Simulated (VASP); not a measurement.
# RbCaH3 (Cmmm) in VASP: a series of runs

RbCaH3 is run at these levels: r2SCAN; tasks: single point.

Program: VASP 6.6.1. These are calculated values, not measurements. Logs are shortened: lines on timing, memory, paths and dates and some standing lists are left out, and cuts for length are marked.

## Step 1: The cell of the first run

The structure is orthorhombic, space group Cmmm (No. 65). The conventional cell has a = 6.382 Å, b = 6.479 Å, c = 4.547 Å, α = 90.00°, β = 90.00°, γ = 90.00°. Rb (site symmetry mmm) has 12 H at 3.19 to 3.24 Å and 8 Ca at 3.92 to 3.96 Å within 4.2 Å. Ca (site symmetry mmm) has 6 H at 2.27 Å within 3.0 Å. H (site symmetry mmm) has 2 Ca at 2.27 Å within 3.0 Å. H (site symmetry 2/m) has 2 Ca at 2.27 Å within 3.0 Å.

## Step 2: Single point, r2SCAN (strain +0.0150 x Voigt [0, 0, 0, 1, 0, 0])

Input file POSCAR:

```
RbCaH3
1.0
    4.5470000000      0.0000000000      0.0000000000
    0.0000000000      4.5470000000      0.0341025000
    0.0000000000      0.0341025000      4.5470000000
Rb Ca H
1 1 3
Direct
    0.0000000000      0.0000000000      0.0000000000
    0.5000000000      0.5000000000      0.5000000000
    0.0000000000      0.5000000000      0.5000000000
    0.5000000000      0.0000000000      0.5000000000
    0.5000000000      0.5000000000      0.0000000000
```

Input file INCAR.step1:

```
  PREC = Accurate
  ENCUT = 520
  ISMEAR = 0
  SIGMA = 0.05
  LREAL = False
  LASPH = True
  NELM = 100
  NBANDS = 19
  GGA = PE
  ALGO = Normal
  EDIFF = 1E-4
  LWAVE = True
  LCHARG = False
```

Input file INCAR.step2:

```
  PREC = Accurate
  ENCUT = 520
  EDIFF = 1E-6
  ISMEAR = 0
  SIGMA = 0.05
  LREAL = False
  LASPH = True
  NELM = 100
  ALGO = Normal
  ISIF = 2
  LWAVE = False
  LCHARG = False
  METAGGA = R2SCAN
  LMIXTAU = True
  NBANDS = 19
  ISTART = 1
```

Input file KPOINTS:

```
regular mesh
0
Gamma
  6 6 6
```

Potentials or basis: VASP PAW PBE potentials, release 64 (Rb_sv, Ca_sv, H).

Run with:

```console
$ cat potpaw_PBE.64/Rb_sv/POTCAR potpaw_PBE.64/Ca_sv/POTCAR potpaw_PBE.64/H/POTCAR > POTCAR
$ cp INCAR.step1 INCAR
$ mpirun -np 1 vasp_std > vasp.out
$ cp INCAR.step2 INCAR
$ mpirun -np 1 vasp_std > vasp.out
```

OUTCAR:

```text
PREC = Accurate
   ENCUT = 520
   EDIFF = 1E-6
   ISMEAR = 0
   LREAL = False
   LASPH = True
   NELM = 100
   ISIF = 2
   METAGGA = R2SCAN
   ISTART = 1

 ion  position               nearest neighbor table
   1  0.000  0.000  0.000-   3 3.19   3 3.19   4 3.22   4 3.22   5 3.22   5 3.22   4 3.22   5 3.22
                             4 3.22   5 3.22   3 3.24   3 3.24   2 3.92   2 3.92   2 3.92   2 3.92
   2  0.500  0.500  0.500-   1 3.92   1 3.92   1 3.92   1 3.92   1 3.96   1 3.96   1 3.96   1 3.96

   3  0.000  0.500  0.500-   1 3.19   1 3.19   1 3.24   1 3.24
   4  0.500  0.000  0.500-   1 3.22   1 3.22   1 3.22   1 3.22
   5  0.500  0.500  0.000-   1 3.22   1 3.22   1 3.22   1 3.22

  LATTYP: Found a base centered orthorhombic cell.
 ALAT       =     6.3822008501
 B/A-ratio  =     1.0151133501
 C/A-ratio  =     0.7124501574

  Lattice vectors:

 A1 = (   0.0000000000,  -0.0341025000,  -4.5470000000)
 A2 = (   0.0000000000,   4.5470000000,   0.0341025000)
 A3 = (   4.5470000000,   0.0000000000,   0.0000000000)

Analysis of symmetry for initial positions (statically):
=====================================================================
 Subroutine PRICEL returns:
 Original cell was already a primitive cell.

 Routine SETGRP: Setting up the symmetry group for a
 base centered orthorhombic supercell.

 Subroutine GETGRP returns: Found  8 space group operations
 (whereof  8 operations were pure point group operations)
 out of a pool of  8 trial point group operations.

The static configuration has the point symmetry D_2h.

Analysis of symmetry for dynamics (positions and initial velocities):
=====================================================================
 Subroutine PRICEL returns:
 Original cell was already a primitive cell.

 Routine SETGRP: Setting up the symmetry group for a
 base centered orthorhombic supercell.

 Subroutine GETGRP returns: Found  8 space group operations
 (whereof  8 operations were pure point group operations)
 out of a pool of  8 trial point group operations.

The dynamic configuration has the point symmetry D_2h.

 Subroutine INISYM returns: Found  8 space group operations
 (whereof  8 operations are pure point group operations),
 and found     1 'primitive' translations

----------------------------------------------------------------------------------------

                                     Primitive cell

[... 97 lines left out ...]
   LREAL  =      F    real-space projection
   EDIFFG = 0.1E-04   stopping-criterion for IOM
   NSW    =      0    number of steps for IOM
   IBRION =     -1    ionic relax: 0-MD 1-quasi-New 2-CG
   NFREE  =      0    steps in history (QN), initial steepest desc. (CG)
   ISIF   =      2    stress and relaxation
   ISYM   =      2    0-nonsym 1-usesym 2-fastsym
   POTIM  = 0.5000    time-step for ionic-motion
   TEBEG  =    0.0;   TEEND  =   0.0 temperature during run
   PSTRESS=    0.0 pullay stress
   NELECT =      22.0000    total number of electrons
   NUPDOWN=      -1.0000    fix difference up-down
   EMIN   =  10.00;   EMAX   =-10.00  energy-range for DOS
   EFERMI =   0.00;   METHOD = LEGACY
   ISMEAR =     0;   SIGMA  =   0.05  broadening in eV -4-tet -1-fermi 0-gaus
   EFERMI_NEDOS =   21; number of points for ismear=-14 and -15
   IALGO  =     38    algorithm
   IMIX   =      4    mixing-type and parameters
     AMIX     =   0.40;   BMIX     =  1.00
     AMIX_MAG =   1.60;   BMIX_MAG =  1.00
  volume/ion in A,a.u.               =      18.80       126.88
  Fermi-wavevector in a.u.,A,eV,Ry     =   1.008863  1.906475 13.848075  1.017805
  Thomas-Fermi vector in A             =   2.141756
   LORBIT       =      0    0 simple, 1 ext, 2 COOP (PROOUT), +10 PAW based schemes
   METAGGA = R2SCAN    functional components
   LHFCALC =     F    Hartree Fock is set to
   AEXX    =    0.0000 exact exchange contribution
   IVDW    =     0    specifies the selected vdW correction
   LEPSILON=     F    determine dielectric tensor
   LRPA    =     F    only Hartree local field effects (RPA)
 non-spin polarized calculation
 Gauss-broadening in eV      SIGMA  =   0.05
  energy-cutoff  :      520.00
  volume of cell :       94.00
 maximum number of plane-waves:      2552
 NGX is ok and might be reduce to    36
   NGX = 17   NGY = 17   NGZ = 17

 number of electron      22.0000000 magnetization

 Free energy of the ion-electron system (eV)
  ---------------------------------------------------
  ext. energy  EPLUGINS =         0.00000000
  ---------------------------------------------------
  free energy    TOTEN  =       -33.78631641 eV

  energy without entropy =      -33.78631641  energy(sigma->0) =      -33.78631641

 E-fermi :  -1.2475     XC(G=0):  -8.1008

 val. band max:       -1.5448043111   @ k =   0.0000   0.5000   0.5000
 cond. band min:       2.1971686053   @ k =   0.0000   0.5000   0.5000
 fundamental gap:      3.7419729164
 Fermi energy:        -1.2474918000

 k-point     1 :       0.0000    0.0000    0.0000
  band No.  band energies     occupation
      1     -41.5276      2.00000
      2     -27.6934      2.00000
      3     -21.6658      2.00000
      4     -21.6600      2.00000
      5     -21.6541      2.00000
      6     -11.2076      2.00000
[... 505 lines left out ...]
      6     -11.3493      2.00000
[... 11 lines left out ...]
     18       7.2786      0.00000
     19       7.5146      0.00000

 [... further k-points ...]

------------------------ aborting loop because EDIFF is reached ----------------------------------------

  FORCE on cell =-STRESS in cart. coord.  units (eV):
  Direction    XX          YY          ZZ          XY          YZ          ZX
  --------------------------------------------------------------------------------------
  -------------------------------------------------------------------------------------
  Total       -0.2689160     -0.2687862     -0.2687862      0.0000000     -0.1677618      0.0000000
  in kB       -4.5832838     -4.5810714     -4.5810714      0.0000000     -2.8592574      0.0000000
  external PRESSURE =      -4.5818089 kB  Pullay stress =       0.0000000 kB

 VOLUME and BASIS-vectors are now :
 -----------------------------------------------------------------------------
  energy-cutoff  :      520.00
  volume of cell :       94.00
      direct lattice vectors                 reciprocal lattice vectors
     4.547000000  0.000000000  0.000000000     0.219925225  0.000000000  0.000000000
     0.000000000  4.547000000  0.034102500     0.000000000  0.219937597 -0.001649532
     0.000000000  0.034102500  4.547000000     0.000000000 -0.001649532  0.219937597

 POSITION                                       TOTAL-FORCE (eV/Angst)
 -----------------------------------------------------------------------------------
      0.00000      0.00000      0.00000         0.000000     -0.000000      0.000000
      2.27350      2.29055      2.29055         0.000000      0.000000      0.000000
      0.00000      2.29055      2.29055         0.000000     -0.000000      0.000000
      2.27350      0.01705      2.27350         0.000000     -0.000000      0.000000
      2.27350      2.27350      0.01705         0.000000     -0.000000      0.000000
 -----------------------------------------------------------------------------------
    total drift:                                0.000000      0.000000      0.000000

  FREE ENERGIE OF THE ION-ELECTRON SYSTEM (eV)
  ---------------------------------------------------
  free  energy   TOTEN  =       -33.7863164057 eV

  energy  without entropy=      -33.7863164057  energy(sigma->0) =      -33.78631641
```

OSZICAR.step1:

```text
N       E                     dE             d eps       ncg     rms          rms(c)
DAV:   1     0.141574068290E+03    0.14157E+03   -0.10262E+04  1976   0.103E+03
DAV:   2    -0.680289685037E+01   -0.14838E+03   -0.14585E+03  2245   0.254E+02
DAV:   3    -0.161786855051E+02   -0.93758E+01   -0.93440E+01  3554   0.548E+01
DAV:   4    -0.164617088127E+02   -0.28302E+00   -0.28275E+00  2620   0.760E+00
DAV:   5    -0.164713778891E+02   -0.96691E-02   -0.96686E-02  3040   0.987E-01    0.685E+00
DAV:   6    -0.152823803216E+02    0.11890E+01   -0.10207E+00  2192   0.376E+00    0.362E+00
DAV:   7    -0.149178975311E+02    0.36448E+00   -0.13919E+00  2350   0.418E+00    0.119E+00
DAV:   8    -0.149347101269E+02   -0.16813E-01   -0.13001E-01  2623   0.173E+00    0.330E-01
DAV:   9    -0.149308336244E+02    0.38765E-02   -0.89455E-03  2479   0.447E-01    0.933E-02
DAV:  10    -0.149307774818E+02    0.56143E-04   -0.26610E-03  2687   0.269E-01    0.483E-02
DAV:  11    -0.149307762148E+02    0.12670E-05   -0.16716E-04  1862   0.659E-02
   1 F= -.14930776E+02 E0= -.14930776E+02  d E =-.184133E-24
```

Run time: 5.9 min. Hardware: 1 thread of Intel Xeon Platinum 8375C at 2.90GHz (Ice Lake), shared host; peak memory 0.28 GiB.

Results:

```
Free energy            : -33.7863 eV
Pressure               : -0.5 GPa
Band gap on the k mesh : 3.74 eV
```

Stress tensor (GPa, compression positive):
```
-0.46  0.00  0.00
 0.00 -0.46 -0.29
 0.00 -0.29 -0.46
```

Caveat: the cell differs from its parent crystal (strain +0.0150 x Voigt [0, 0, 0, 1, 0, 0]); the PAW data sets were made with another functional, which shifts forces and pressure a little.

## Step 3: Single point, r2SCAN (strain +0.0225 x Voigt [0, 0, 0, 1, 0, 0])

POSCAR: that of step 2 with these lines changed.

```diff
@@ -3,4 +3,4 @@
     4.5470000000      0.0000000000      0.0000000000
-    0.0000000000      4.5470000000      0.0341025000
-    0.0000000000      0.0341025000      4.5470000000
+    0.0000000000      4.5470000000      0.0511537500
+    0.0000000000      0.0511537500      4.5470000000
 Rb Ca H
```

Input file INCAR.step1:

```
SYSTEM = RbCaH3
  PREC = Accurate
  ENCUT = 520
  ISMEAR = 0
  SIGMA = 0.05
  LREAL = .FALSE.
  LASPH = .TRUE.
  NELM = 60
  NBANDS = 19
  GGA = PE
  ALGO = Normal
  EDIFF = 1E-4
  LWAVE = .TRUE.
  LCHARG = .FALSE.
```

Input file INCAR.step2:

```
SYSTEM = RbCaH3
  PREC = Accurate
  ENCUT = 520
  EDIFF = 1E-6
  ISMEAR = 0
  SIGMA = 0.05
  LREAL = .FALSE.
  LASPH = .TRUE.
  NELM = 60
  ALGO = Normal
  ISIF = 2
  LWAVE = .FALSE.
  LCHARG = .TRUE.
  METAGGA = R2SCAN
  LMIXTAU = .TRUE.
  LELF = .TRUE.
  LVHAR = .TRUE.
  NBANDS = 19
  ISTART = 1
```

Input file KPOINTS:

```
regular mesh
0
G
  6 6 6
  0 0 0
```

Potentials or basis: VASP PAW PBE potentials, release 64 (Rb_sv, Ca_sv, H).

Run with:

```console
$ cat potpaw_PBE.64/Rb_sv/POTCAR potpaw_PBE.64/Ca_sv/POTCAR potpaw_PBE.64/H/POTCAR > POTCAR
$ cp INCAR.step1 INCAR
$ mpirun -np 1 vasp_std > vasp.out
$ cp INCAR.step2 INCAR
$ mpirun -np 1 vasp_std > vasp.out
```

Wall time 5.6 min (1 thread of Intel Xeon Platinum 8375C at 2.90GHz (Ice Lake), shared host); peak memory 0.28 GiB.

Results (log left out):

```yaml
Free_energy: -33.7848 eV
Pressure: -0.5 GPa
Band_gap_on_the_k_mesh: 3.72 eV
```

Stress tensor (GPa, compression positive):
```
-0.46  0.00  0.00
 0.00 -0.46 -0.43
 0.00 -0.43 -0.46
```

Levels at points of the mesh, in eV from the valence-band top:
```
           k point  band 9  band 10  band 11  band 12  band 13  band 14
(0.00, 0.00, 0.00)   -2.71    -0.39    -0.39     6.77     6.81     6.87
(0.50, 0.00, 0.00)   -1.51    -0.67    -0.16     6.27     6.28     6.45
(0.00, 0.50, 0.00)   -1.50    -0.67    -0.17     6.27     6.27     6.44
(0.50, 0.50, 0.00)   -1.14    -0.05    -0.05     3.72     5.66     5.66
(0.00, 0.50, 0.50)   -1.14    -0.11     0.00     3.72     5.66     5.66
(0.50, 0.50, 0.50)   -0.29    -0.23    -0.18     4.93     4.97     5.02
```

Caveat: the cell differs from its parent crystal (strain +0.0225 x Voigt [0, 0, 0, 1, 0, 0]); the PAW data sets were made with another functional, which shifts forces and pressure a little. A k mesh can miss the band edges.

(Part 1 of 2 ends here.)
